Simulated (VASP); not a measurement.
# CuPd (P4/mmm) in VASP: further runs

CuPd is run at these levels: PBEsol; tasks: single point.

All numbers are computed with VASP 6.6.1; they aren't measurements. Logs are shortened: lines on timing, memory, paths and dates and some standing lists are left out, and cuts for length are marked.

## Step 1: The cell of the first run

The structure is tetragonal, space group P4/mmm (No. 123). Conventional cell: a = 2.928 Å, b = 2.928 Å, c = 2.988 Å, α = 90.00°, β = 90.00°, γ = 90.00°. Cu (site symmetry 4/mmm) has 8 Pd at 2.55 Å and 6 Cu at 2.93 to 2.99 Å within 3.4 Å. Within 3.4 Å of Pd (site symmetry 4/mmm) lie 8 Cu at 2.55 Å and 6 Pd at 2.93 to 2.99 Å.

## Step 2: Single point, PBEsol (equal xx and yy strain of -2 %)

File INCAR:

```
ALGO = Normal
EDIFF = 1E-6
ENCUT = 520
GGA = PS
ISIF = 2
ISMEAR = -1
LASPH = True
LCHARG = False
LREAL = False
LWAVE = False
NBANDS = 18
NELM = 100
PREC = Accurate
SIGMA = 0.05
```

File KPOINTS:

```
k-points
0
Gamma
  14 14 14
```

File POSCAR:

```
CuPd
1.0
    2.9282400000      0.0000000000      0.0000000000
    0.0000000000      2.9282400000      0.0000000000
    0.0000000000      0.0000000000      2.9880000000
Cu Pd
1 1
Direct
    0.0000000000      0.0000000000      0.0000000000
    0.5000000000      0.5000000000      0.5000000000
```

Potentials or basis: VASP PAW PBE potentials, release 64 (Cu, Pd).

On the command line:

```sh
$ cat potpaw_PBE.64/Cu/POTCAR potpaw_PBE.64/Pd/POTCAR > POTCAR
$ mpirun -np 1 vasp_std > vasp.out
```

OUTCAR:

```text
EDIFF = 1E-6
   ENCUT = 520
   GGA = PS
   ISIF = 2
   ISMEAR = -1
   LASPH = True
   LREAL = False
   NELM = 100
   PREC = Accurate

 ion  position               nearest neighbor table
   1  0.000  0.000  0.000-   2 2.55   2 2.55   2 2.55   2 2.55   2 2.55   2 2.55   2 2.55   2 2.55

   2  0.500  0.500  0.500-   1 2.55   1 2.55   1 2.55   1 2.55   1 2.55   1 2.55   1 2.55   1 2.55

  LATTYP: Found a simple tetragonal cell.
 ALAT       =     2.9282400000
 C/A-ratio  =     1.0204081633

  Lattice vectors:

 A1 = (   2.9282400000,   0.0000000000,   0.0000000000)
 A2 = (   0.0000000000,   2.9282400000,   0.0000000000)
 A3 = (   0.0000000000,   0.0000000000,   2.9880000000)

Analysis of symmetry for initial positions (statically):
=====================================================================
 Subroutine PRICEL returns:
 Original cell was already a primitive cell.

 Routine SETGRP: Setting up the symmetry group for a
 simple tetragonal supercell.

 Subroutine GETGRP returns: Found 16 space group operations
 (whereof 16 operations were pure point group operations)
 out of a pool of 16 trial point group operations.

The static configuration has the point symmetry D_4h.

Analysis of symmetry for dynamics (positions and initial velocities):
=====================================================================
 Subroutine PRICEL returns:
 Original cell was already a primitive cell.

 Routine SETGRP: Setting up the symmetry group for a
 simple tetragonal supercell.

 Subroutine GETGRP returns: Found 16 space group operations
 (whereof 16 operations were pure point group operations)
 out of a pool of 16 trial point group operations.

The dynamic configuration has the point symmetry D_4h.

 Subroutine INISYM returns: Found 16 space group operations
 (whereof 16 operations are pure point group operations),
 and found     1 'primitive' translations

----------------------------------------------------------------------------------------

                                     Primitive cell

  volume of cell :      25.6209

  direct lattice vectors                    reciprocal lattice vectors
     2.928240000  0.000000000  0.000000000     0.341502063  0.000000000  0.000000000
     0.000000000  2.928240000  0.000000000     0.000000000  0.341502063  0.000000000
     0.000000000  0.000000000  2.988000000     0.000000000  0.000000000  0.334672021

  length of vectors
     2.928240000  2.928240000  2.988000000     0.341502063  0.341502063  0.334672021

  position of ions in fractional coordinates (direct lattice)
     0.000000000  0.000000000  0.000000000
     0.500000000  0.500000000  0.500000000

  ion indices of the primitive-cell ions
   primitive index   ion index
                 1           1
                 2           2

----------------------------------------------------------------------------------------

 KPOINTS: k-points

Automatic generation of k-mesh.
 Grid dimensions read from file:
 generate k-points for:   14   14   14

 Generating k-lattice:

  Cartesian coordinates                     Fractional coordinates (reciprocal lattice)
     0.024393004  0.000000000  0.000000000     0.071428571  0.000000000  0.000000000
     0.000000000  0.024393004  0.000000000     0.000000000  0.071428571  0.000000000
     0.000000000  0.000000000  0.023905144     0.000000000  0.000000000  0.071428571

  Length of vectors
     0.024393004  0.024393004  0.023905144

  Shift w.r.t. Gamma in fractional coordinates (k-lattice)
     0.000000000  0.000000000  0.000000000

 Subroutine IBZKPT returns following result:
 ===========================================

 Found    288 irreducible k-points:

 Following reciprocal coordinates:
            Coordinates               Weight
  0.000000  0.000000  0.000000      1.000000
  0.071429  0.000000  0.000000      4.000000
  0.142857  0.000000  0.000000      4.000000
  0.214286  0.000000  0.000000      4.000000
  0.285714  0.000000  0.000000      4.000000
  0.357143  0.000000  0.000000      4.000000
[... 16 lines left out ...]
  0.285714  0.214286  0.000000      8.000000
  0.357143  0.214286  0.000000      8.000000
 [... further k-points ...]
   k-points           NKPTS =    288   k-points in BZ     NKDIM =    288   number of bands    NBANDS=     18
   number of dos      NEDOS =    301   number of ions     NIONS =      2
   total plane-waves  NPLWV =  13824
   dimension x,y,z NGX =    24 NGY =   24 NGZ =   24
   dimension x,y,z NGXF=    48 NGYF=   48 NGZF=   48
   ions per type =               1   1
   NGX,Y,Z   is equivalent  to a cutoff of  13.63, 13.63, 13.35 a.u.
   NGXF,Y,Z  is equivalent  to a cutoff of  27.25, 27.25, 26.71 a.u.
 SYSTEM =  unknown system
   PREC   = accura    normal or accurate (medium, high low for compatibility)
   ISTART =      0    job   : 0-new  1-cont  2-samecut
   ICHARG =      2    charge: 1-file 2-atom 10-const
   ISPIN  =      1    spin polarized calculation?
   LNONCOLLINEAR =      F non collinear calculations
   LSORBIT =      F    spin-orbit coupling
   LASPH  =      T    aspherical Exc in radial PAW
   ENCUT  =  520.0 eV  38.22 Ry    6.18 a.u.   5.44  5.44  5.56*2*pi/ulx,y,z
   NELM   =    100;   NELMIN=  2; NELMDL= -5     # of ELM steps
   EDIFF  = 0.1E-05   stopping-criterion for ELM
   LREAL  =      F    real-space projection
   EDIFFG = 0.1E-04   stopping-criterion for IOM
   NSW    =      0    number of steps for IOM
   IBRION =     -1    ionic relax: 0-MD 1-quasi-New 2-CG
   NFREE  =      0    steps in history (QN), initial steepest desc. (CG)
   ISIF   =      2    stress and relaxation
   ISYM   =      2    0-nonsym 1-usesym 2-fastsym
   POTIM  = 0.5000    time-step for ionic-motion
   TEBEG  =    0.0;   TEEND  =   0.0 temperature during run
   PSTRESS=    0.0 pullay stress
   NELECT =      21.0000    total number of electrons
   NUPDOWN=      -1.0000    fix difference up-down
   EMIN   =  10.00;   EMAX   =-10.00  energy-range for DOS
   EFERMI =   0.00;   METHOD = LEGACY
   ISMEAR =    -1;   SIGMA  =   0.05  broadening in eV -4-tet -1-fermi 0-gaus
   EFERMI_NEDOS =   21; number of points for ismear=-14 and -15
   IALGO  =     38    algorithm
   IMIX   =      4    mixing-type and parameters
     AMIX     =   0.40;   BMIX     =  1.00
     AMIX_MAG =   1.60;   BMIX_MAG =  1.00
  volume/ion in A,a.u.               =      12.81        86.45
  Fermi-wavevector in a.u.,A,eV,Ry     =   1.532086  2.895224 31.936806  2.347289
  Thomas-Fermi vector in A             =   2.639341
   LORBIT       =      0    0 simple, 1 ext, 2 COOP (PROOUT), +10 PAW based schemes
   GGA     = PS    functional components
   LHFCALC =     F    Hartree Fock is set to
   AEXX    =    0.0000 exact exchange contribution
   IVDW    =     0    specifies the selected vdW correction
   LEPSILON=     F    determine dielectric tensor
   LRPA    =     F    only Hartree local field effects (RPA)
 non-spin polarized calculation
  energy-cutoff  :      520.00
  volume of cell :       25.62
 maximum number of plane-waves:       717
 NGX is ok and might be reduce to    24
   NGX = 11   NGY = 11   NGZ = 11

 number of electron      21.0000004 magnetization

 Free energy of the ion-electron system (eV)
  ---------------------------------------------------
  ext. energy  EPLUGINS =         0.00000000
  ---------------------------------------------------
  free energy    TOTEN  =       -10.49503335 eV

  energy without entropy =      -10.48209696  energy(sigma->0) =      -10.48856516

 E-fermi :   8.7645     XC(G=0): -13.3743

 val. band max:        8.7622307390   @ k =   0.4286   0.0000   0.5000
 cond. band min:       8.7662276665   @ k =   0.4286   0.0000   0.5000
 fundamental gap:      0.0039969274
 Fermi energy:         8.7645306427

 k-point     1 :       0.0000    0.0000    0.0000
  band No.  band energies     occupation
      1       0.6657      2.00000
      2       3.9672      2.00000
      3       3.9832      2.00000
      4       6.1722      2.00000
      5       6.1722      2.00000
      6       6.2799      2.00000
[... 10 lines left out ...]
     17      26.5009      0.00000
     18      30.7609      0.00000

 k-point     2 :       0.0714    0.0000    0.0000
  band No.  band energies     occupation
      1       0.7687      2.00000
      2       4.0117      2.00000
      3       4.0358      2.00000
      4       6.1693      2.00000
      5       6.1999      2.00000
      6       6.2772      2.00000
[... 10 lines left out ...]
     17      27.0453      0.00000
     18      30.8248      0.00000

 k-point     3 :       0.1429    0.0000    0.0000
  band No.  band energies     occupation
      1       1.0722      2.00000
      2       4.1370      2.00000
      3       4.1891      2.00000
      4       6.1640      2.00000
      5       6.2724      2.00000
      6       6.2816      2.00000
[... 10 lines left out ...]
     17      28.7689      0.00000
     18      30.6168      0.00000

 k-point     4 :       0.2143    0.0000    0.0000
  band No.  band energies     occupation
      1       1.5583      2.00000
      2       4.3368      2.00000
      3       4.4103      2.00000
      4       6.1648      2.00000
      5       6.2742      2.00000
      6       6.4127      2.00000
[... 375 lines left out ...]
      4       5.7370      2.00000
      5       6.1817      2.00000
      6       6.8684      2.00000
[... 10 lines left out ...]
     17      28.9415      0.00000
     18      29.7725      0.00000

 k-point    23 :       0.2857    0.2143    0.0000
  band No.  band energies     occupation
      1       2.8367      2.00000
      2       4.5895      2.00000
      3       5.2104      2.00000
      4       5.6411      2.00000
      5       6.2151      2.00000
      6       6.5303      2.00000
[... 10 lines left out ...]
     17      28.3932      0.00000
     18      30.0066      0.00000

 k-point    24 :       0.3571    0.2143    0.0000
  band No.  band energies     occupation
      1       3.3563      2.00000
      2       4.5707      2.00000
      3       5.5010      2.00000
      4       5.5992      2.00000
      5       6.2092      2.00000
      6       6.2940      2.00000
[... 10 lines left out ...]
     17      27.8128      0.00000
     18      28.4422      0.00000

 [... further k-points ...]

------------------------ aborting loop because EDIFF is reached ----------------------------------------

  FORCE on cell =-STRESS in cart. coord.  units (eV):
  Direction    XX          YY          ZZ          XY          YZ          ZX
  --------------------------------------------------------------------------------------
  -------------------------------------------------------------------------------------
  Total        0.5084026      0.5084026      0.3995374      0.0000000      0.0000000     -0.0000000
  in kB       31.7924822     31.7924822     24.9846945      0.0000000      0.0000000     -0.0000000
  external PRESSURE =      29.5232196 kB  Pullay stress =       0.0000000 kB

 VOLUME and BASIS-vectors are now :
 -----------------------------------------------------------------------------
  energy-cutoff  :      520.00
  volume of cell :       25.62
      direct lattice vectors                 reciprocal lattice vectors
     2.928240000  0.000000000  0.000000000     0.341502063  0.000000000  0.000000000
     0.000000000  2.928240000  0.000000000     0.000000000  0.341502063  0.000000000
     0.000000000  0.000000000  2.988000000     0.000000000  0.000000000  0.334672021

 POSITION                                       TOTAL-FORCE (eV/Angst)
 -----------------------------------------------------------------------------------
      0.00000      0.00000      0.00000         0.000000      0.000000      0.000000
      1.46412      1.46412      1.49400         0.000000      0.000000      0.000000
 -----------------------------------------------------------------------------------
    total drift:                                0.000000      0.000000     -0.000000

  FREE ENERGIE OF THE ION-ELECTRON SYSTEM (eV)
  ---------------------------------------------------
  free  energy   TOTEN  =       -10.4950333483 eV

  energy  without entropy=      -10.4820969623  energy(sigma->0) =      -10.48856516
```

Wall time 2.7 min (1 thread of Intel Xeon 8259CL, shared host); peak memory 0.26 GiB.

Results:

```yaml
Free_energy: -10.4950 eV
Pressure: 3.0 GPa
Band_gap_on_the_k_mesh: zero (an odd number of electrons rules out a gap without spin polarisation)
```

Caveat: the cell differs from its parent crystal (equal xx and yy strain of -2 %); the PAW data sets were made with another functional, which shifts forces and pressure a little.

## Step 3: Single point, PBEsol (zz strain of -2 %)

File INCAR:

```
SYSTEM = CuPd
PREC     = Accurate       ! precision mode
ENCUT    = 520            ! plane-wave cutoff, eV
EDIFF    = 1E-6           ! SCF threshold, eV
ISMEAR   = -1             ! smearing method
SIGMA    = 0.05           ! smearing width, eV
LREAL    = .False.        ! projectors in reciprocal space
LASPH    = .True.         ! aspherical terms in the spheres
NELM     = 80             ! most SCF steps
ALGO     = Normal         ! electronic algorithm
ISIF     = 2              ! what is computed and relaxed
LWAVE    = .False.        ! write WAVECAR
LCHARG   = .False.        ! write CHGCAR
GGA      = PS             ! functional
NBANDS   = 18             ! bands
```

File KPOINTS:

```
regular mesh
0
Gamma
  14 14 14
  0 0 0
```

File POSCAR:

```
CuPd
1.0
    2.9880000000      0.0000000000      0.0000000000
    0.0000000000      2.9880000000      0.0000000000
    0.0000000000      0.0000000000      2.9282400000
Cu Pd
1 1
Direct
    0.0000000000      0.0000000000      0.0000000000
    0.5000000000      0.5000000000      0.5000000000
```

Potentials or basis: VASP PAW PBE potentials, release 64 (Cu, Pd).

On the command line:

```sh
$ cat potpaw_PBE.64/Cu/POTCAR potpaw_PBE.64/Pd/POTCAR > POTCAR
$ mpirun -np 1 vasp_std > vasp.out
```

Wall time 2.7 min (1 thread of Intel Xeon 8259CL, shared host); peak memory 0.26 GiB.

Results (log left out):

* Free energy: -10.4983 eV
* Pressure: -0.9 GPa
* Band gap on the k mesh: zero (an odd number of electrons rules out a gap without spin polarisation)

Stress tensor (GPa, compression positive):
```
-1.13  0.00  0.00
 0.00 -1.13  0.00
 0.00  0.00 -0.38
```

Levels at points of the mesh, in eV from the Fermi level:
| k point | band 8 | band 9 | band 10 | band 11 | band 12 | band 13 | band 14 | band 15 |
| --- | --- | --- | --- | --- | --- | --- | --- | --- |
| (0.00, 0.00, 0.00) | -1.06 | -0.12 | -0.12 | -0.10 | 8.78 | 8.78 | 9.47 | 16.02 |
| (0.50, 0.00, 0.00) | -1.97 | -1.63 | -1.00 | -0.66 | 1.05 | 14.72 | 15.85 | 15.88 |
| (0.50, 0.50, 0.00) | -0.29 | 0.03 | 0.03 | 0.69 | 0.69 | 6.81 | 6.85 | 16.02 |
| (0.00, 0.00, 0.50) | -2.03 | -1.65 | -1.06 | -0.51 | 1.35 | 14.60 | 16.04 | 16.04 |
| (0.50, 0.00, 0.50) | -0.19 | 0.03 | 0.05 | 0.81 | 0.86 | 7.01 | 7.09 | 15.48 |
| (0.50, 0.50, 0.50) | -1.24 | -0.22 | -0.12 | 6.50 | 7.95 | 8.01 | 8.01 | 9.31 |

Caveat: the cell differs from its parent crystal (zz strain of -2 %); the PAW data sets were made with another functional, which shifts forces and pressure a little.

(Part 1 of 2 ends here.)
